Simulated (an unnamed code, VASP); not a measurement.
# YRh: VASP beside the unnamed code, part 2 of 2

Aim: how closely do two programs agree when they are given the same cell, functional and k mesh? The cell is taken from a series of runs on this material, whose earlier steps may have relaxed, scaled, displaced or heated it; both programs get it as it stands.

VASP 6.6.1 and the unnamed code.

So far: Set-up; VASP: relaxation of cell and atoms, PBEsol; the unnamed code: relaxation of cell and atoms, PBEsol; Comparison.

## (5) VASP: zone-centre phonons, PBEsol

Level of this step: PBEsol; plane waves and PAW (Y_sv, Rh_pv) (VASP).

Second derivatives magnify differences that forces hide, and they need a tight electronic threshold.

File INCAR:

```
SYSTEM = YRh
PREC = Accurate
ENCUT = 500
EDIFF = 1E-08
NELM = 120
ISMEAR = 1
SIGMA = 0.2
LREAL = .FALSE.
ALGO = Normal
GGA = PS
NBANDS = 19
LASPH = .TRUE.
LORBIT = 11
LWAVE = .FALSE.
LCHARG = .FALSE.
ISIF = 2
IBRION = 8
GGA_COMPAT = .FALSE.
KPAR = 2
```

File POSCAR:

```
YRh
1.0
    3.3834636032      0.0000000000      0.0000000000
    0.0000000000      3.3834636032      0.0000000000
    0.0000000000      0.0000000000      3.3834636032
Y Rh
1 1
Direct
    0.5000000000      0.5000000000      0.5000000000
    0.0000000000      0.0000000000      0.0000000000
```

File KPOINTS:

```
Automatic mesh
0
Gamma
12 12 12
0 0 0
```

Potentials, in the order of the species: Y_sv and Rh_pv (PBE family, release 64).

Run with:

```
$ mpirun -np 2 vasp_std
```

Numbers of over 12 decimals in the logs are rounded to 6 here.

Log:

```text
[banner, memory and clock lines left out]
running    2 mpi-ranks, on    1 nodes
[...]
[... a notice as in an earlier step ...]

 LDA part: xc-table for (Slater+PW92), standard interpolation
 POSCAR, INCAR and KPOINTS ok, starting setup
[...]
entering main loop
       N       E                     dE             d eps       ncg     rms          rms(c)
DAV:   1     0.196413717348E+03    0.19641E+03   -0.14727E+04  3200   0.137E+03
DAV:   2    -0.909733738354E+01   -0.20551E+03   -0.20094E+03  3460   0.381E+02
DAV:   3    -0.169391590006E+02   -0.78418E+01   -0.77592E+01  5006   0.645E+01
DAV:   4    -0.171449831224E+02   -0.20582E+00   -0.20552E+00  3707   0.753E+00
[...]
DAV:  13    -0.165681359244E+02    0.47222E-06   -0.25006E-06  3415   0.139E-02    0.199E-02
DAV:  14    -0.165681355938E+02    0.33058E-06   -0.34128E-07  3497   0.357E-03    0.230E-04
DAV:  15    -0.165681355966E+02   -0.27981E-08   -0.65790E-09  2110   0.677E-04
   1 F= -.16568136E+02 E0= -.16567211E+02  d E =-.277237E-02
[...]
RMM:  20    -0.264718811327E+00    0.10737E-06   -0.18112E-07 13036   0.162E-04    0.129E-05
RMM:  21    -0.264718827034E+00   -0.15707E-07   -0.65958E-08  9496   0.141E-04    0.179E-05
RMM:  22    -0.264718831739E+00   -0.47053E-08    0.18550E-09  8331   0.124E-04    0.207E-05
 first order change of Fermi-energy  -0.16050E-02
 force on displaced ion       1 direction 1 :  -3.769  -0.000   0.000
 Linear response progress:
  Degree of freedom:   2/  2
       N       E                     dE             d eps       ncg     rms          rms(c)
RMM:   1    -0.385336534789E+00   -0.38534E+00    0.26619E+01  8286   0.678E+01
RMM:   2    -0.521111422447E+00   -0.13577E+00   -0.15589E-01 11206   0.279E+00    0.254E-01
RMM:   3    -0.521289315362E+00   -0.17789E-03   -0.77252E-03 13490   0.459E-01    0.159E-01
RMM:   4    -0.521512400015E+00   -0.22308E-03   -0.71946E-04 13431   0.147E-01    0.369E-02
[...]
RMM:  16    -0.521403827938E+00   -0.10662E-07    0.45186E-08 15438   0.209E-04    0.554E-05
RMM:  17    -0.521403858079E+00   -0.30142E-07    0.52300E-08 14350   0.172E-04    0.638E-05
RMM:  18    -0.521403865585E+00   -0.75060E-08    0.57599E-08 12765   0.141E-04    0.765E-05
 first order change of Fermi-energy   0.18590E-02
 force on displaced ion       2 direction 1 :  -3.781   0.000  -0.000
 Linear response finished
```

OUTCAR, selected parts (step 5):

```text
  Total       -0.0345592     -0.0345592     -0.0345592      0.0000000      0.0000000     -0.0000000
  in kB       -1.4295185     -1.4295185     -1.4295185      0.0000000      0.0000000     -0.0000000
  external PRESSURE =      -1.4295185 kB  Pullay stress =       0.0000000 kB

 POSITION                                       TOTAL-FORCE (eV/Angst)
 -----------------------------------------------------------------------------------
      1.69173      1.69173      1.69173         0.000000      0.000000      0.000000
      0.00000      0.00000      0.00000         0.000000      0.000000      0.000000
 -----------------------------------------------------------------------------------
    total drift:                               -0.000000      0.000000      0.000000

[... 1 part as in an earlier step ...]

[... 1 further part left out ...]
```

## (6) the unnamed code: zone-centre phonons, PBEsol

The same cell, functional, mesh and smearing now go to the unnamed code, which takes its cutoff from its data sets.

The cell is taken from a series of runs on this material, whose earlier steps may have relaxed, scaled, displaced or heated it; both programs get it as it stands.

File input.yaml:

```yaml
crystal:
  lattice:
    - [3.3834636032, 0.0, 0.0]
    - [0.0, 3.3834636032, 0.0]
    - [0.0, 0.0, 3.3834636032]
  atoms:
    - { symbol: "Y", position: [0.5, 0.5, 0.5] }
    - { symbol: Rh, position: [0.0, 0.0, 0.0] }
kpoints:
  mp_grid: { grid: [12, 12, 12] }
hamiltonian:
  xc: pbesol
  pseudopotentials: { kind: paw, paw: { folder: soft_1 }, xc_functional: pbe }
scf:
  occupations: { method: methfessel_paxton, width: 0.2 }
output:
  eigenvalues: true
phonons:
  method: dfpt
```

Run with:

```
$ dft run input.yaml --threads 4 --pin off --max-ram 10240MiB --backend cpu --events-out ev --progress --plain --runs-dir out
```

Log:

```text
[...]
Crystal: 2 atoms, lattice volume = 38.733 Å³
Basis set: ecut = 420 eV, 739 PW (Γ), exchange–correlation on 48×48×48 points (8 copies of the dense FFT grid, shifted against one another)
Bands: 18, of which v1, the nominal top of the filled ones, is band 14 counted from 1 (13 counted from 0)
Symmetry: 48 space group operations
k-points: 196 of 1728 (irreducible under 8 space group operations, time reversal used)
[...]
k mesh reduced under 8 symmetry operations, with k and −k counted as one. Each operation leaves every solved perturbation unchanged. A smaller set is not used because it would not reduce the number of displacements times k-points to solve
  ASR residual: 3.467e-5 → 0.000e0 eV/Å²; symmetrization residual: 1.714e-5 eV/Å²
  ASR residual per site (eV/Å²): 2.76e-5 3.47e-5
  Γ frequencies (cm⁻¹): 0.00 0.00 0.00 145.79 145.79 145.79
  non-analytic LO–TO correction: not included (Born effective charges unavailable; polar crystals: no LO–TO splitting at Γ)
[key lines of the parts left out:]
SCF converged after 10 iterations
Free energy (F): -10135.488067 eV
Fermi energy:    15.923460 eV
```

Wall time 17 s (4 threads of Arm Neoverse N1, shared host); peak memory 0.7 GiB.

## (7) Comparison

What differs besides the data sets and the points named for the pairs above, as far as they apply: the data sets hold 28 valence electrons in the unnamed code (on its PAW soft_1 files) and 26 in VASP. Total energies have different zeros and are not compared.

The two programs side by side:

```
                  quantity  unnamed  VASP  difference
optical mode 1 to 3 (cm⁻¹)   145.8  146.7     -0.62 %
```

Modes are paired by rising frequency, not by their patterns, so a pair may set unlike modes beside each other; they are those without the splitting of longitudinal modes.

## (8) Results

| Property | Result |
| --- | --- |
| difference in volume (relaxation of cell and atoms, PBEsol) | 0.12 % |
| r.m.s. difference of the optical zone-centre modes, each program's sorted by frequency (zone-centre phonons, PBEsol) | 0.91 cm⁻¹ |
| difference in optical mode 1 to 3 (zone-centre phonons, PBEsol) | -0.6 % |

**Reading.** The difference in volume is 0.12 % (relaxation of cell and atoms, PBEsol), within the 1.2 % picked in this series as the mark of a large difference, as far as the stopping tolerances let one tell. The data sets hold unlike numbers of valence electrons (28 in the unnamed code and 26 in VASP), so part of the differences may come from the potentials. Among the rows given in per cent, the largest difference of the zone-centre phonons, PBEsol pair is in optical mode 1 to 3, -0.6 %. Such differences can come from data sets, numerical settings and the points named under the comparisons, not from the functional's error against experiment.

[Lines on the potential files, build, host, timing and source positions are cut from VASP's logs without a mark.]

[Logs are printed without paths, hosts, clocks, repeated set-up lines and the standing remarks that a program may print on its own settings, such as how far it seeks lower states.]

[Hosts, paths, dates, database ids (printed as entryN), source tags and the programs' standing remarks are cut or masked in the printed files.]

[VASP runs that did not converge can be left out without a line of their own.]
